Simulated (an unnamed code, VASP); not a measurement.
# Ga14Ge17O55 (amorphous 29Ga2O3-71GeO2 (mol %)) in two plane-wave programs

Aim: how closely do two programs agree when they are given the same cell, functional and k mesh? The cell is taken from a series of runs on this material, whose earlier steps may have relaxed, scaled, displaced or heated it; both programs get it as it stands.

Method: plane waves, with VASP 6.6.1 beside it; PBE, in the unnamed code.

### Step 1. The structure

The cell holds 86 atoms: 14 Ga, 17 Ge and 55 O. Its edges and angles: a = 10.123 Å, b = 10.123 Å, c = 10.123 Å, α = 90.0°, β = 90.0°, γ = 90.0°. As first built, before any earlier steps moved the atoms or strained the cell (in the runner's words): 86 atoms (14 Fe, 17 Ge, 55 O) placed at random at 4.72 g/cm^3, melted at 5000 K for 10 ps at fixed volume with the Morse and Coulomb pair potential with partial charges (Pedone, Malavasi, Menziani, Cormack and Segre, J. Phys. Chem. B 110, 11780 (2006)). Quenched from 5000 K to 300 K at 100 K/ps and fixed volume, held 5 ps, then minimised at fixed cell. Then Fe was replaced by Ga and the cell scaled by 1.006 (the potential has no terms for the new elements, so the cell is a start for a DFT relaxation).

### Step 2. VASP: single point, PBE, pair 1

A single point takes one fixed geometry, so differences don't come from the geometry; what else differs is listed under the comparison.

Lines of VASP's logs that name or quote its potential files are left out.

The input, INCAR:

```
SYSTEM = Ga14Ge17O55
PREC = Accurate
ENCUT = 600
EDIFF = 1E-06
NELM = 120
ISMEAR = 0
SIGMA = 0.01
LREAL = Auto
ALGO = Normal
GGA = PE
NBANDS = 440
LORBIT = 11
LWAVE = .FALSE.
LCHARG = .FALSE.
ISIF = 2
LASPH = .TRUE.
GGA_COMPAT = .FALSE.
EFERMI = MIDGAP
NCORE = 2
```

The input, POSCAR:

```
Ga14Ge17O55
1.0
   10.1233800000      0.0000000000      0.0000000000
    0.0000000000     10.1233800000      0.0000000000
    0.0000000000      0.0000000000     10.1233800000
Ga Ge O
14 17 55
Direct
    0.7828400000      0.9362300000      0.3169900000
    0.5925700000      0.3776100000      0.9835600000
    0.3042100000      0.2458500000      0.9700600000
    0.0517800000      0.7915000000      0.4579400000
    0.7907800000      0.5491100000      0.8116100000
    0.1123700000      0.0412400000      0.8648600000
    0.8116000000      0.1589000000      0.5796900000
    0.2152100000      0.0638700000      0.3755400000
    0.0084300000      0.2721500000      0.3261700000
    0.9971300000      0.3104400000      0.8566800000
    0.7183300000      0.3528300000      0.2783200000
    0.5173900000      0.9743700000      0.4828500000
    0.3057700000      0.7498800000      0.2698400000
    0.3790800000      0.4077200000      0.2406100000
    0.5853100000      0.6920800000      0.3557900000
    0.5115700000      0.1300700000      0.2344500000
    0.0889300000      0.5424600000      0.2467900000
    0.1808800000      0.2724000000      0.6237100000
    0.8243900000      0.1683900000      0.0513600000
    0.5886700000      0.1156200000      0.7915400000
    0.1471100000      0.5825200000      0.7331700000
    0.7803200000      0.8577300000      0.6182200000
    0.8546400000      0.5381100000      0.4924600000
    0.3283600000      0.5989200000      0.0000600000
    0.4046000000      0.9365100000      0.0019700000
    0.2819900000      0.8602100000      0.6384200000
    0.5060700000      0.3452800000      0.5457900000
    0.5372000000      0.6346000000      0.7116800000
    0.9444700000      0.7836300000      0.8908100000
    0.0412700000      0.9511600000      0.1673900000
    0.7813300000      0.6304800000      0.1221300000
    0.5226700000      0.5102800000      0.5939900000
    0.8943600000      0.8721800000      0.7564000000
    0.5909700000      0.5368200000      0.8472100000
    0.6738500000      0.0020200000      0.6626800000
    0.9619200000      0.8547300000      0.2907100000
    0.1847000000      0.9185900000      0.4940800000
    0.6920800000      0.7160200000      0.7012000000
    0.0711200000      0.1014100000      0.2498100000
    0.4906100000      0.9865900000      0.1396700000
    0.4467300000      0.8131000000      0.3815600000
    0.0085300000      0.6368200000      0.8224700000
    0.1856100000      0.8949400000      0.7768300000
    0.1725500000      0.6999400000      0.6150500000
    0.8663200000      0.9764900000      0.5048300000
    0.7128500000      0.5546400000      0.3923900000
    0.3901800000      0.9973000000      0.6141800000
    0.8379900000      0.0211100000      0.1468000000
    0.1146000000      0.4245400000      0.6799000000
    0.8365500000      0.4009800000      0.9122700000
    0.4823300000      0.2488400000      0.8762600000
    0.9412500000      0.5926900000      0.1680800000
    0.2071000000      0.8995000000      0.2160200000
    0.9420200000      0.2056900000      0.7011100000
    0.9805300000      0.1438800000      0.9646100000
    0.1191800000      0.2063900000      0.4800100000
    0.5320300000      0.3349300000      0.3719300000
    0.2698400000      0.0466400000      0.9867600000
    0.6714700000      0.8168700000      0.4661700000
    0.6379200000      0.0597800000      0.3525200000
    0.3409200000      0.3163500000      0.5739100000
    0.8816000000      0.2875700000      0.1728300000
    0.6852900000      0.4896300000      0.1266600000
    0.2115600000      0.6065100000      0.1242700000
    0.9739000000      0.4755000000      0.3872300000
    0.1842900000      0.3967200000      0.2708500000
    0.6049900000      0.2363900000      0.6369800000
    0.4504600000      0.5916100000      0.2893500000
    0.8184900000      0.2697100000      0.4257900000
    0.1940200000      0.1872500000      0.7704800000
    0.0248700000      0.8768300000      0.0084000000
    0.3951000000      0.0953700000      0.3653400000
    0.8208600000      0.4768600000      0.6428400000
    0.5053700000      0.9853800000      0.8739700000
    0.9018800000      0.7018800000      0.5294400000
    0.3872100000      0.2350100000      0.1540500000
    0.3863800000      0.7632700000      0.0199900000
    0.8105800000      0.6978900000      0.9656800000
    0.7203800000      0.1531600000      0.9072300000
    0.1545000000      0.6653800000      0.3527100000
    0.4192500000      0.4636900000      0.0473400000
    0.6918800000      0.7428900000      0.2204000000
    0.6387200000      0.2277800000      0.1442300000
    0.1540800000      0.3613600000      0.9613500000
    0.4220700000      0.7515900000      0.6718400000
    0.2804700000      0.5842700000      0.8394300000
```

The input, KPOINTS:

```
Automatic mesh
0
Gamma
1 1 1
0 0 0
```

PAW data sets: Ga_d, Ge_d and O (PBE family, release 64).

Launch:

```console
$ mpirun -np 8 vasp_gam
```

Numbers of over 12 decimals in the logs are rounded to 6 here.

The log of the run:

```text
[banner, memory and clock lines left out]
running    8 mpi-ranks, on    1 nodes
[...]
LDA part: xc-table for (Slater+PW92), standard interpolation
 POSCAR, INCAR and KPOINTS ok, starting setup
[...]
entering main loop
       N       E                     dE             d eps       ncg     rms          rms(c)
DAV:   1     0.261133319323E+05    0.26113E+05   -0.26235E+05  1000   0.486E+03
DAV:   2     0.636153989978E+04   -0.19752E+05   -0.18346E+05   880   0.135E+03
DAV:   3     0.542466035335E+03   -0.58191E+04   -0.54757E+04  1072   0.448E+02
DAV:   4    -0.486562001940E+03   -0.10290E+04   -0.99042E+03  1040   0.198E+02
[...]
DAV:  17    -0.516423138539E+03   -0.78927E-05   -0.70778E-05  1168   0.274E-02    0.553E-03
DAV:  18    -0.516423139523E+03   -0.98385E-06   -0.10500E-05  1072   0.192E-02    0.437E-03
DAV:  19    -0.516423139365E+03    0.15805E-06   -0.27246E-06   736   0.740E-03
   1 F= -.51642314E+03 E0= -.51642314E+03  d E =0.000000E+00
```

From OUTCAR (step 2):

```text
  FREE ENERGIE OF THE ION-ELECTRON SYSTEM (eV)
  ---------------------------------------------------
  free  energy   TOTEN  =      -516.4231393653 eV

  energy  without entropy=     -516.4231393653  energy(sigma->0) =     -516.42313937
```

The run ends at a pressure of -1.19 GPa, with forces up to 2.6 eV/Å.

### Step 3. The unnamed code: single point, PBE, pair 1

The unnamed code runs on its default PAW (the set named soft_2) files.

The same cell, functional and mesh now go to the unnamed code, which takes its cutoff from its data sets.

The input, input.yaml:

```yaml
crystal:
  lattice:
    - [10.12338, 0.0, 0.0]
    - [0.0, 10.12338, 0.0]
    - [0.0, 0.0, 10.12338]
  atoms:
    - { symbol: Ga, position: [0.78284, 0.93623, 0.31699] }
    - { symbol: Ga, position: [0.59257, 0.37761, 0.98356] }
    - { symbol: Ga, position: [0.30421, 0.24585, 0.97006] }
    - { symbol: Ga, position: [0.05178, 0.7915, 0.45794] }
    - { symbol: Ga, position: [0.79078, 0.54911, 0.81161] }
    - { symbol: Ga, position: [0.11237, 0.04124, 0.86486] }
    - { symbol: Ga, position: [0.8116, 0.1589, 0.57969] }
    - { symbol: Ga, position: [0.21521, 0.06387, 0.37554] }
    - { symbol: Ga, position: [0.00843, 0.27215, 0.32617] }
    - { symbol: Ga, position: [0.99713, 0.31044, 0.85668] }
    - { symbol: Ga, position: [0.71833, 0.35283, 0.27832] }
    - { symbol: Ga, position: [0.51739, 0.97437, 0.48285] }
    - { symbol: Ga, position: [0.30577, 0.74988, 0.26984] }
    - { symbol: Ga, position: [0.37908, 0.40772, 0.24061] }
    - { symbol: Ge, position: [0.58531, 0.69208, 0.35579] }
    - { symbol: Ge, position: [0.51157, 0.13007, 0.23445] }
    - { symbol: Ge, position: [0.08893, 0.54246, 0.24679] }
    - { symbol: Ge, position: [0.18088, 0.2724, 0.62371] }
    - { symbol: Ge, position: [0.82439, 0.16839, 0.05136] }
    - { symbol: Ge, position: [0.58867, 0.11562, 0.79154] }
    - { symbol: Ge, position: [0.14711, 0.58252, 0.73317] }
    - { symbol: Ge, position: [0.78032, 0.85773, 0.61822] }
    - { symbol: Ge, position: [0.85464, 0.53811, 0.49246] }
    - { symbol: Ge, position: [0.32836, 0.59892, 6.0e-05] }
    - { symbol: Ge, position: [0.4046, 0.93651, 0.00197] }
    - { symbol: Ge, position: [0.28199, 0.86021, 0.63842] }
    - { symbol: Ge, position: [0.50607, 0.34528, 0.54579] }
    - { symbol: Ge, position: [0.5372, 0.6346, 0.71168] }
    - { symbol: Ge, position: [0.94447, 0.78363, 0.89081] }
    - { symbol: Ge, position: [0.04127, 0.95116, 0.16739] }
    - { symbol: Ge, position: [0.78133, 0.63048, 0.12213] }
    - { symbol: O, position: [0.52267, 0.51028, 0.59399] }
    - { symbol: O, position: [0.89436, 0.87218, 0.7564] }
    - { symbol: O, position: [0.59097, 0.53682, 0.84721] }
    - { symbol: O, position: [0.67385, 0.00202, 0.66268] }
    - { symbol: O, position: [0.96192, 0.85473, 0.29071] }
    - { symbol: O, position: [0.1847, 0.91859, 0.49408] }
    - { symbol: O, position: [0.69208, 0.71602, 0.7012] }
    - { symbol: O, position: [0.07112, 0.10141, 0.24981] }
    - { symbol: O, position: [0.49061, 0.98659, 0.13967] }
    - { symbol: O, position: [0.44673, 0.8131, 0.38156] }
    - { symbol: O, position: [0.00853, 0.63682, 0.82247] }
    - { symbol: O, position: [0.18561, 0.89494, 0.77683] }
    - { symbol: O, position: [0.17255, 0.69994, 0.61505] }
    - { symbol: O, position: [0.86632, 0.97649, 0.50483] }
    - { symbol: O, position: [0.71285, 0.55464, 0.39239] }
    - { symbol: O, position: [0.39018, 0.9973, 0.61418] }
    - { symbol: O, position: [0.83799, 0.02111, 0.1468] }
    - { symbol: O, position: [0.1146, 0.42454, 0.6799] }
    - { symbol: O, position: [0.83655, 0.40098, 0.91227] }
    - { symbol: O, position: [0.48233, 0.24884, 0.87626] }
    - { symbol: O, position: [0.94125, 0.59269, 0.16808] }
    - { symbol: O, position: [0.2071, 0.8995, 0.21602] }
    - { symbol: O, position: [0.94202, 0.20569, 0.70111] }
    - { symbol: O, position: [0.98053, 0.14388, 0.96461] }
    - { symbol: O, position: [0.11918, 0.20639, 0.48001] }
    - { symbol: O, position: [0.53203, 0.33493, 0.37193] }
    - { symbol: O, position: [0.26984, 0.04664, 0.98676] }
    - { symbol: O, position: [0.67147, 0.81687, 0.46617] }
    - { symbol: O, position: [0.63792, 0.05978, 0.35252] }
    - { symbol: O, position: [0.34092, 0.31635, 0.57391] }
    - { symbol: O, position: [0.8816, 0.28757, 0.17283] }
    - { symbol: O, position: [0.68529, 0.48963, 0.12666] }
    - { symbol: O, position: [0.21156, 0.60651, 0.12427] }
    - { symbol: O, position: [0.9739, 0.4755, 0.38723] }
    - { symbol: O, position: [0.18429, 0.39672, 0.27085] }
    - { symbol: O, position: [0.60499, 0.23639, 0.63698] }
    - { symbol: O, position: [0.45046, 0.59161, 0.28935] }
    - { symbol: O, position: [0.81849, 0.26971, 0.42579] }
    - { symbol: O, position: [0.19402, 0.18725, 0.77048] }
    - { symbol: O, position: [0.02487, 0.87683, 0.0084] }
    - { symbol: O, position: [0.3951, 0.09537, 0.36534] }
    - { symbol: O, position: [0.82086, 0.47686, 0.64284] }
    - { symbol: O, position: [0.50537, 0.98538, 0.87397] }
    - { symbol: O, position: [0.90188, 0.70188, 0.52944] }
    - { symbol: O, position: [0.38721, 0.23501, 0.15405] }
    - { symbol: O, position: [0.38638, 0.76327, 0.01999] }
    - { symbol: O, position: [0.81058, 0.69789, 0.96568] }
    - { symbol: O, position: [0.72038, 0.15316, 0.90723] }
    - { symbol: O, position: [0.1545, 0.66538, 0.35271] }
    - { symbol: O, position: [0.41925, 0.46369, 0.04734] }
    - { symbol: O, position: [0.69188, 0.74289, 0.2204] }
    - { symbol: O, position: [0.63872, 0.22778, 0.14423] }
    - { symbol: O, position: [0.15408, 0.36136, 0.96135] }
    - { symbol: O, position: [0.42207, 0.75159, 0.67184] }
    - { symbol: O, position: [0.28047, 0.58427, 0.83943] }
kpoints:
  mp_grid: { grid: [1, 1, 1] }
hamiltonian:
  xc: pbe
scf:
  occupations: { method: fixed }
output:
  forces: true
  stress: true
  populations: true
  dos:
    method: { smearing: { sigma: 0.08 } }
    de: 0.1
    projected: { site_lists: { Ga: [Ga], Ge: [Ge], O: [O] } }
  eigenvalues: true
  write_density: true
  write_potential: true
  volumetric_format: npy
```

Launch:

```console
$ dft run input.yaml --threads 8 --pin off --max-ram 15872MiB --backend cpu --events-out ev --progress --plain --runs-dir out
```

The log of the run:

```text
Engine: dft, aarch64-unknown-linux-gnu
Pseudopotentials: kind: paw
Pseudopotential: Ga, paw, valence charge 13, recommended cutoff 420 eV (normal), Ga.paw
Pseudopotential: Ge, paw, valence charge 14, recommended cutoff 420 eV (normal), Ge.paw
Pseudopotential: O, paw, valence charge 6, recommended cutoff 420 eV (normal), O.paw
Functional definition: PBE
  parameter kappa = 0.804
  parameter beta = 0.066725
  exchange = pbe_x(kappa = kappa, mu = beta*pi^2/3)
  correlation = pbe_c(beta = beta)
Crystal: 86 atoms, lattice volume = 1037.473 Å³
Basis set: ecut = 420 eV, 20341 PW (Γ), exchange–correlation on 144×144×144 points (8 copies of the dense FFT grid, shifted against one another)
Bands: 461, of which v1, the nominal top of the filled ones, is band 375 counted from 1 (374 counted from 0)
Symmetry: 1 space group operations
Space group: P1 (ITA 1), of the structure as read, at distance tolerance 1.0e-4 Å
k-points: 1
Non-local potential: Ga, projectors of the file, l = 0: 2, l = 1: 2, l = 2: 3, l = 3: 1
Non-local potential: Ge, projectors of the file, l = 0: 2, l = 1: 2, l = 2: 3, l = 3: 1
Non-local potential: O, projectors of the file, l = 0: 2, l = 1: 2, l = 2: 1
PAW form: soft (Blöchl's): semilocal exchange-correlation on the pseudo side does not see the compensation charge
PAW one-centre angular grid: Ga, 590 points (default); XC on 64 Gauss nodes
PAW one-centre angular grid: Ge, 590 points (default); XC on 64 Gauss nodes
PAW one-centre angular grid: O, 110 points (default); XC on 64 Gauss nodes
Initial density: superposition of atomic densities (neutral atoms: chi_scale 0, normalization atom), corrected by the library's trained network
Initial wavefunctions: pseudopotential atomic-orbital guess
Functional: x = pbe(κ = 0.804, μ = 0.219515), c = pbe(β = 0.066725)
SCF iter   1: F=—  HF=-157174.893792 eV  |F-HF|=—  |Δ(HF+E_count)|=         —  Δρ=3.43e-3  dr2=1.26e-1  ethr=1.77e-3  ⟨swp⟩=5.0  Hψ=1432  notcnv=0  defer=84
preconditioner: auto → Resta (q_TF=auto, 2.585 Å⁻¹)  ε∞=3.7  [insulator: Δε(μ)=0.739 eV  Ē_g=19.320 eV  n_scr=304 (ndim 8)  ℏωp=31.6 eV  f_vac=0.106  ε∞_Penn≈3.7]
SCF iter   2: F=—  HF=-157174.883515 eV  |F-HF|=—  |Δ(HF+E_count)|=   1.03e-2  Δρ=1.92e-3  dr2=2.47e-2  ethr=1.67e-5  ⟨swp⟩=2.0  Hψ=823  notcnv=0  defer=84
SCF iter   3: F=—  HF=-157174.883168 eV  |F-HF|=—  |Δ(HF+E_count)|=   3.47e-4  Δρ=7.97e-4  dr2=8.26e-3  ethr=3.29e-6  ⟨swp⟩=2.0  Hψ=623  notcnv=0  defer=84
SCF iter   4: F=—  HF=-157174.882835 eV  |F-HF|=—  |Δ(HF+E_count)|=   3.33e-4  Δρ=2.96e-4  dr2=8.51e-4  ethr=1.10e-6  ⟨swp⟩=2.0  Hψ=618  notcnv=0  defer=84
SCF iter   5: F=—  HF=-157174.882796 eV  |F-HF|=—  |Δ(HF+E_count)|=   3.90e-5  Δρ=1.33e-4  dr2=1.82e-4  ethr=1.14e-7  ⟨swp⟩=2.0  Hψ=616  notcnv=0  defer=82
SCF iter   6: F=—  HF=-157174.882850 eV  |F-HF|=—  |Δ(HF+E_count)|=   5.36e-5  Δρ=5.60e-5  dr2=3.30e-5  ethr=2.42e-8  ⟨swp⟩=2.0  Hψ=621  notcnv=0  defer=82
SCF iter   7: F=—  HF=-157174.884392 eV  |F-HF|=—  |Δ(HF+E_count)|=   1.54e-3  Δρ=2.15e-5  dr2=5.12e-6  ethr=4.40e-9  ⟨swp⟩=2.0  Hψ=744  notcnv=0  defer=82
SCF iter   8: F=—  HF=-157174.884395 eV  |F-HF|=—  |Δ(HF+E_count)|=   2.85e-6  Δρ=9.25e-6  dr2=9.95e-7  ethr=6.83e-10  ⟨swp⟩=2.0  Hψ=623  notcnv=0  defer=82
SCF iter   9: F=—  HF=-157174.884396 eV  |F-HF|=—  |Δ(HF+E_count)|=   5.86e-7  Δρ=5.06e-6  dr2=2.70e-7  ethr=1.33e-10  ⟨swp⟩=2.0  Hψ=745  notcnv=0  defer=82
SCF iter  10: F=-157174.884396 eV  HF=-157174.884396 eV  |F-HF|=1.14e-8  |Δ(HF+E_count)|=   1.01e-7  Δρ=1.83e-6  dr2=3.78e-8  ethr=1.33e-11  ⟨swp⟩=15.0  Hψ=3461  notcnv=0
SCF 1 converged in 10 iterations: F = -157174.884396 eV  dr2 = 3.78e-8
  greatest PAW one-centre occupation: 0.999 electrons in one spin orbital (limit 2), on the Ge atom at site 15 (counted from 0), in its partial waves of l = 2
SCF converged after 10 iterations
Free energy (F): -157174.884396 eV
Harris-Foulkes:  -157174.884396 eV  (|F-HF|=1.14e-8)
Internal energy: -157174.884396 eV  (E = F + TS)
E sigma→0 (E₀):  -157174.884396 eV
Fermi energy:    6.878810 eV
--- Per-component energies (eV) ---
  E_band       = -4177.564837
  E_kinetic    = 13136.427352
  E_local      = -93037.235284  (includes V_loc(G=0)·N_el)
  E_nonlocal   = 15948.123393
  E_hartree    = 40127.621519
  E_xc         = -6234.497056
  E_vxc        = -7002.150164  (∫ρ·V_xc dr)
  E_paw        = -71140.626938  (= ΣΔE_a)
  E_vpaw       = -13478.106415  (= ΣTr[D̂ρ^β])
  E_aug_tail   = 0.138804  (compensation charges beyond the density's cutoff)
  E_ewald      = -55974.836187
  E_smearing   = -0.000000  (= −TS)
  E_closure    = 0.000000  (closes the sum)
  Σ components = -157174.884396   (vs F -157174.884396, Δ=0.00e0)
--- Forces (eV/Å), atoms counted from 1 ---
  atom   1  Ga     0.33869408     0.20804083     0.20432680
  atom   2  Ga    -0.45042102     0.14905637    -0.61657438
  atom   3  Ga    -0.17927309    -0.03222017    -0.24304552
[...]
atom  49  O     -1.18500319    -0.00863362    -0.14227566
  atom  50  O      0.26049162     0.42543065    -0.22685342
  atom  51  O     -0.24696853     1.24414792     0.88372638
  atom  52  O      0.72283115     0.16402724    -0.49752129
  atom  53  O      0.91986205     0.32886255     0.12436437
  atom  54  O      0.05513139     0.04219244    -0.32085338
  atom  55  O      1.21545093    -0.09360010    -0.74336894
  atom  56  O     -0.65301549    -0.97024532    -2.38535871
  atom  57  O      0.05780016     0.14918584    -1.26492678
  atom  58  O     -1.81609553     1.39800849    -0.25758382
  atom  59  O     -0.18635758     0.99721411    -0.45635651
  atom  60  O     -0.04188310    -0.77158344     0.54456114
  atom  61  O     -0.34205966     0.01163200    -0.20457212
  atom  62  O      0.23810708     1.19638537     0.92102150
  atom  63  O     -1.25113740    -1.98458343    -0.21489151
  atom  64  O     -0.27364216     1.05935293     0.57644371
  atom  65  O      1.49555712    -1.70966295    -0.76060504
  atom  66  O      0.04214371    -0.95498245     0.13049744
  atom  67  O      1.22144520    -1.22491409     0.55095480
  atom  68  O     -1.23723939    -0.60377368    -0.56017912
  atom  69  O      0.56511707    -0.06523485    -0.41972490
[...]
atom  79  O      0.34069694     0.24719229    -0.17957191
  atom  80  O      0.41899388     1.04462218     0.91288600
  atom  81  O      1.19702021    -1.51877205     0.68957389
  atom  82  O      0.05042290     1.74380662    -0.46259197
  atom  83  O      0.69318422     1.31638992    -0.06380123
  atom  84  O      0.38276282    -0.74751238    -0.08156084
  atom  85  O      0.15927174     0.13636043     0.18401546
  atom  86  O      0.98478066    -0.16767958    -0.67934464
  max |Σ_I F_I| component: 7.86e-5 eV/Å
--- Stress (GPa, compression-positive) ---
       -3.365288       2.156777      -1.262715
        2.156777      -0.130118      -0.910153
       -1.262715      -0.910153       0.567820
  P = ⅓ Tr σ = -0.9759 GPa (-9.759 kbar)
--- Band table (eV) ---
  k-point 0: bands = [... 371 lower, 6.5999, 6.6626, 6.7532, 6.8788, 7.5428, 9.4703, 9.6019, 9.8235, ... 82 higher]
--- Löwdin populations: 86 sites ---
  site symbol       q [e]
     0     Ga     11.9902
     1     Ga     11.9947
     2     Ga     12.0024
     3     Ga     11.9755
     4     Ga     12.0151
     5     Ga     11.9777
     6     Ga     12.0024
     7     Ga     11.9343
     8     Ga     11.9785
     9     Ga     12.0215
    10     Ga     12.0188
    11     Ga     12.0138
    12     Ga     11.9767
    13     Ga     11.9794
    14     Ge     12.4800
    15     Ge     12.4491
    16     Ge     12.4172
    17     Ge     12.3788
    18     Ge     12.4596
    19     Ge     12.4553
    20     Ge     12.3620
    21     Ge     12.4797
    22     Ge     12.4262
    23     Ge     12.3833
[...]
78      O      6.7181
    79      O      6.6770
    80      O      6.6621
    81      O      6.6930
    82      O      6.6453
    83      O      6.6727
    84      O      6.7338
    85      O      6.7351
  spilling = 0.004100 (of n_electrons = 750.000000)
```

Wall time 12 s (8 threads of Arm Neoverse V2, shared host); peak memory 1.7 GiB.

In the SCF lines HF is the Harris–Foulkes energy and dr2 the Hartree energy of the density residual, in eV; the loop may stop once dr2 is under the threshold and the program's other checks hold. Hψ counts applications of the Hamiltonian.

(Continued in part 2 of 3.)

[Lines on the potential files, build, host, timing and source positions are cut from VASP's logs without a mark.]

[Logs are printed without paths, hosts, clocks, repeated set-up lines and the standing remarks that a program may print on its own settings, such as how far it seeks lower states.]

[Hosts, paths, dates, database ids (printed as entryN), source tags and the programs' standing remarks are cut or masked in the printed files.]

[VASP runs that did not converge can be left out without a line of their own.]
